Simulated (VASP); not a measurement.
# RbLuSe2 (R-3m) in VASP: single point with PBEsol

Aim: the single point of RbLuSe2 with PBEsol.

Program: VASP 6.6.1. These are calculated values, not measurements. Logs are shortened: lines on timing, memory, paths and dates and some standing lists are left out, and cuts for length are marked.

## 1. The cell of the first run

It takes space group R-3m (No. 166, trigonal). The conventional cell has a = 4.129 Å, b = 4.129 Å, c = 23.614 Å, α = 90.00°, β = 90.00°, γ = 120.00°. Within 4.4 Å of Rb (site symmetry -3m) lie 6 Se at 3.38 Å and 6 Rb at 4.13 Å. Within 3.7 Å of Lu (site symmetry -3m) lie 6 Se at 2.84 Å. Within 3.7 Å of Se (site symmetry 3m) lie 3 Lu at 2.84 Å and 3 Rb at 3.38 Å.

## 2. Single point, PBEsol

INCAR

```
PREC = Accurate ; ENCUT = 520
EDIFF = 1E-7 ; ISMEAR = -1
SIGMA = 0.03 ; LREAL = F
LASPH = T ; NELM = 60
ALGO = Normal ; ISIF = 2
LWAVE = F ; LCHARG = T
GGA = PS ; LELF = T
LVHAR = T ; NBANDS = 31
```

KPOINTS

```
regular mesh
0
Gamma
  7 7 7
```

POSCAR

```
RbLuSe2
1.0
    2.0647010171      1.1920556880      7.8713300000
   -2.0647010171      1.1920556880      7.8713300000
    0.0000000000     -2.3841113760      7.8713300000
Rb Lu Se
1 1 2
Direct
    0.0000000000      0.0000000000      0.0000000000
    0.5000000000      0.5000000000      0.5000000000
    0.2317900000      0.2317900000      0.2317900000
    0.7682100000      0.7682100000      0.7682100000
```

Potentials or basis: VASP PAW PBE potentials, release 64 (Rb_sv, Lu, Se).

Launch:

```bash
cat potpaw_PBE.64/Rb_sv/POTCAR potpaw_PBE.64/Lu/POTCAR potpaw_PBE.64/Se/POTCAR > POTCAR
mpirun -np 1 vasp_std > vasp.out
```

OUTCAR:

```text
PREC = Accurate
   ENCUT = 520
   EDIFF = 1E-7
   ISMEAR = -1
   LREAL = F
   LASPH = T
   NELM = 60
   ISIF = 2
   GGA = PS

 ion  position               nearest neighbor table
   1  0.000  0.000  0.000-   4 3.38   3 3.38   4 3.38   4 3.38   3 3.38   3 3.38   2 4.60   2 4.60
                             2 4.60   2 4.60   2 4.60   2 4.60
   2  0.500  0.500  0.500-   3 2.84   4 2.84   3 2.84   3 2.84   4 2.84   4 2.84   1 4.60   1 4.60
                             1 4.60   1 4.60   1 4.60   1 4.60
   3  0.232  0.232  0.232-   2 2.84   2 2.84   2 2.84   1 3.38   1 3.38   1 3.38
   4  0.768  0.768  0.768-   2 2.84   2 2.84   2 2.84   1 3.38   1 3.38   1 3.38

  LATTYP: Found a trigonal (rhomboedric) cell.
 ALAT       =     8.2244649080
 COS(alpha) =     0.8739540095

  Lattice vectors:

 A1 = (   2.0647010171,   1.1920556880,   7.8713300000)
 A2 = (  -2.0647010171,   1.1920556880,   7.8713300000)
 A3 = (   0.0000000000,  -2.3841113760,   7.8713300000)

Analysis of symmetry for initial positions (statically):
=====================================================================
 Subroutine PRICEL returns:
 Original cell was already a primitive cell.

 Routine SETGRP: Setting up the symmetry group for a
 trigonal (rhombohedral) supercell.

 Subroutine GETGRP returns: Found 12 space group operations
 (whereof 12 operations were pure point group operations)
 out of a pool of 12 trial point group operations.

The static configuration has the point symmetry D_3d.

Analysis of symmetry for dynamics (positions and initial velocities):
=====================================================================
 Subroutine PRICEL returns:
 Original cell was already a primitive cell.

 Routine SETGRP: Setting up the symmetry group for a
 trigonal (rhombohedral) supercell.

 Subroutine GETGRP returns: Found 12 space group operations
 (whereof 12 operations were pure point group operations)
 out of a pool of 12 trial point group operations.

The dynamic configuration has the point symmetry D_3d.

 Subroutine INISYM returns: Found 12 space group operations
 (whereof 12 operations are pure point group operations),
 and found     1 'primitive' translations

----------------------------------------------------------------------------------------

                                     Primitive cell

  volume of cell :     116.2393

[... 85 lines left out ...]
   ICHARG =      2    charge: 1-file 2-atom 10-const
   ISPIN  =      1    spin polarized calculation?
   LNONCOLLINEAR =      F non collinear calculations
   LSORBIT =      F    spin-orbit coupling
   LASPH  =      T    aspherical Exc in radial PAW
   ENCUT  =  520.0 eV  38.22 Ry    6.18 a.u.  15.29 15.29 15.29*2*pi/ulx,y,z
   NELM   =     60;   NELMIN=  2; NELMDL= -5     # of ELM steps
   EDIFF  = 0.1E-06   stopping-criterion for ELM
   LREAL  =      F    real-space projection
   EDIFFG = 0.1E-05   stopping-criterion for IOM
   NSW    =      0    number of steps for IOM
   IBRION =     -1    ionic relax: 0-MD 1-quasi-New 2-CG
   NFREE  =      0    steps in history (QN), initial steepest desc. (CG)
   ISIF   =      2    stress and relaxation
   ISYM   =      2    0-nonsym 1-usesym 2-fastsym
   POTIM  = 0.5000    time-step for ionic-motion
   TEBEG  =    0.0;   TEEND  =   0.0 temperature during run
   PSTRESS=    0.0 pullay stress
   NELECT =      46.0000    total number of electrons
   NUPDOWN=      -1.0000    fix difference up-down
   EMIN   =  10.00;   EMAX   =-10.00  energy-range for DOS
   EFERMI =   0.00;   METHOD = LEGACY
   ISMEAR =    -1;   SIGMA  =   0.03  broadening in eV -4-tet -1-fermi 0-gaus
   EFERMI_NEDOS =   21; number of points for ismear=-14 and -15
   IALGO  =     38    algorithm
   IMIX   =      4    mixing-type and parameters
     AMIX     =   0.40;   BMIX     =  1.00
     AMIX_MAG =   1.60;   BMIX_MAG =  1.00
  volume/ion in A,a.u.               =      29.06       196.11
  Fermi-wavevector in a.u.,A,eV,Ry     =   1.201922  2.271304 19.655212  1.444617
  Thomas-Fermi vector in A             =   2.337718
   LORBIT       =      0    0 simple, 1 ext, 2 COOP (PROOUT), +10 PAW based schemes
   GGA     = PS    functional components
   LHFCALC =     F    Hartree Fock is set to
   AEXX    =    0.0000 exact exchange contribution
   IVDW    =     0    specifies the selected vdW correction
   LEPSILON=     F    determine dielectric tensor
   LRPA    =     F    only Hartree local field effects (RPA)
 non-spin polarized calculation
  energy-cutoff  :      520.00
  volume of cell :      116.24
 maximum number of plane-waves:      3179
 NGX is ok and might be reduce to    64
   NGX = 31   NGY = 31   NGZ = 31

 number of electron      45.9999998 magnetization

 Free energy of the ion-electron system (eV)
  ---------------------------------------------------
  ext. energy  EPLUGINS =         0.00000000
  ---------------------------------------------------
  free energy    TOTEN  =       -20.40066044 eV

  energy without entropy =      -20.40066044  energy(sigma->0) =      -20.40066044

 E-fermi :   2.2358     XC(G=0):  -9.2431

 val. band max:        1.5201550833   @ k =   0.0000   0.0000   0.0000
 cond. band min:       3.3691584366   @ k =  -0.4286  -0.4286   0.1429
 fundamental gap:      1.8490033533
 Fermi energy:         2.2358310750

 k-point     1 :       0.0000    0.0000    0.0000
  band No.  band energies     occupation
      1     -54.0550      2.00000
      2     -24.7533      2.00000
      3     -24.7428      2.00000
      4     -24.6799      2.00000
      5     -24.6799      2.00000
      6     -10.6172      2.00000
[... 805 lines left out ...]
     30       7.1112      0.00000
     31       7.8034      0.00000

 [... further k-points ...]
[... 5 lines left out ...]
  --------------------------------------------------------------------------------------
  -------------------------------------------------------------------------------------
  Total       -0.7305260     -0.7305260     -0.5824841      0.0000000      0.0000000      0.0000000
  in kB      -10.0691584    -10.0691584     -8.0286330      0.0000000      0.0000000      0.0000000
  external PRESSURE =      -9.3889833 kB  Pullay stress =       0.0000000 kB

 VOLUME and BASIS-vectors are now :
 -----------------------------------------------------------------------------
  energy-cutoff  :      520.00
  volume of cell :      116.24
      direct lattice vectors                 reciprocal lattice vectors
     2.064701017  1.192055688  7.871330000     0.242165813  0.139814497  0.042347778
    -2.064701017  1.192055688  7.871330000    -0.242165813  0.139814497  0.042347778
     0.000000000 -2.384111376  7.871330000     0.000000000 -0.279628994  0.042347778

 POSITION                                       TOTAL-FORCE (eV/Angst)
 -----------------------------------------------------------------------------------
      0.00000      0.00000      0.00000         0.000000      0.000000      0.000000
      0.00000      0.00000     11.80700         0.000000      0.000000     -0.000000
      0.00000      0.00000      5.47349         0.000000      0.000000     -0.145330
      0.00000      0.00000     18.14050         0.000000     -0.000000      0.145330
 -----------------------------------------------------------------------------------
    total drift:                                0.000000      0.000000     -0.000000

  FREE ENERGIE OF THE ION-ELECTRON SYSTEM (eV)
  ---------------------------------------------------
  free  energy   TOTEN  =       -20.4006604449 eV

  energy  without entropy=      -20.4006604449  energy(sigma->0) =      -20.40066044
```

OSZICAR:

```text
N       E                     dE             d eps       ncg     rms          rms(c)
DAV:   1     0.327015161402E+03    0.32702E+03   -0.19203E+04  3908   0.375E+03
DAV:   2     0.208833430332E+02   -0.30613E+03   -0.28838E+03  3421   0.633E+02
DAV:   3    -0.181410100361E+02   -0.39024E+02   -0.38401E+02  3672   0.119E+02
DAV:   4    -0.211170956673E+02   -0.29761E+01   -0.29540E+01  4682   0.306E+01
DAV:   5    -0.212244718065E+02   -0.10738E+00   -0.10725E+00  3646   0.425E+00    0.743E+00
DAV:   6    -0.204698785193E+02    0.75459E+00   -0.14351E+00  4672   0.387E+01    0.428E+00
DAV:   7    -0.204002674459E+02    0.69611E-01   -0.10093E+00  3590   0.466E+00    0.175E+00
DAV:   8    -0.203991020606E+02    0.11654E-02   -0.10196E-01  3978   0.346E+00    0.502E-01
DAV:   9    -0.203998847929E+02   -0.78273E-03   -0.81671E-03  3623   0.127E+00    0.158E-01
DAV:  10    -0.204004348985E+02   -0.55011E-03   -0.18092E-03  3896   0.202E-01    0.985E-02
DAV:  11    -0.204006371603E+02   -0.20226E-03   -0.26030E-04  3405   0.144E-01    0.270E-02
DAV:  12    -0.204006563974E+02   -0.19237E-04   -0.85285E-05  3813   0.705E-02    0.933E-03
DAV:  13    -0.204006604156E+02   -0.40183E-05   -0.18201E-05  3259   0.265E-02    0.350E-03
DAV:  14    -0.204006603752E+02    0.40376E-07   -0.16131E-06  3852   0.108E-02    0.271E-03
DAV:  15    -0.204006605368E+02   -0.16154E-06   -0.89235E-07  3560   0.772E-03    0.111E-03
DAV:  16    -0.204006604250E+02    0.11176E-06   -0.19582E-07  2580   0.507E-03    0.396E-04
DAV:  17    -0.204006604449E+02   -0.19832E-07   -0.10294E-07  2130   0.171E-03
   1 F= -.20400660E+02 E0= -.20400660E+02  d E =-.853642E-12
```

Wall time 11 min (1 thread of AMD EPYC 7R43 (Zen 3), shared host); peak memory 0.62 GiB.

What came out:

```
Free energy            : -20.4007 eV
Pressure               : -0.9 GPa
Largest force          : 0.145 eV/Å
Band gap on the k mesh : 1.85 eV, indirect (least direct gap 2.53 eV)
```

Forces on the atoms (eV/Å):
```
Rb   0.000  0.000  0.000
Lu   0.000  0.000  0.000
Se   0.000  0.000 -0.145
Se   0.000  0.000  0.145
```

Stress tensor (GPa, compression positive):
```
-1.01  0.00  0.00
 0.00 -1.01  0.00
 0.00  0.00 -0.80
```

Caveat: the PAW data sets were made with another functional, which shifts forces and pressure a little; spin-orbit coupling is left out, which moves the levels of the heavy elements. As with any semilocal functional, this PBEsol gap is likely too small.
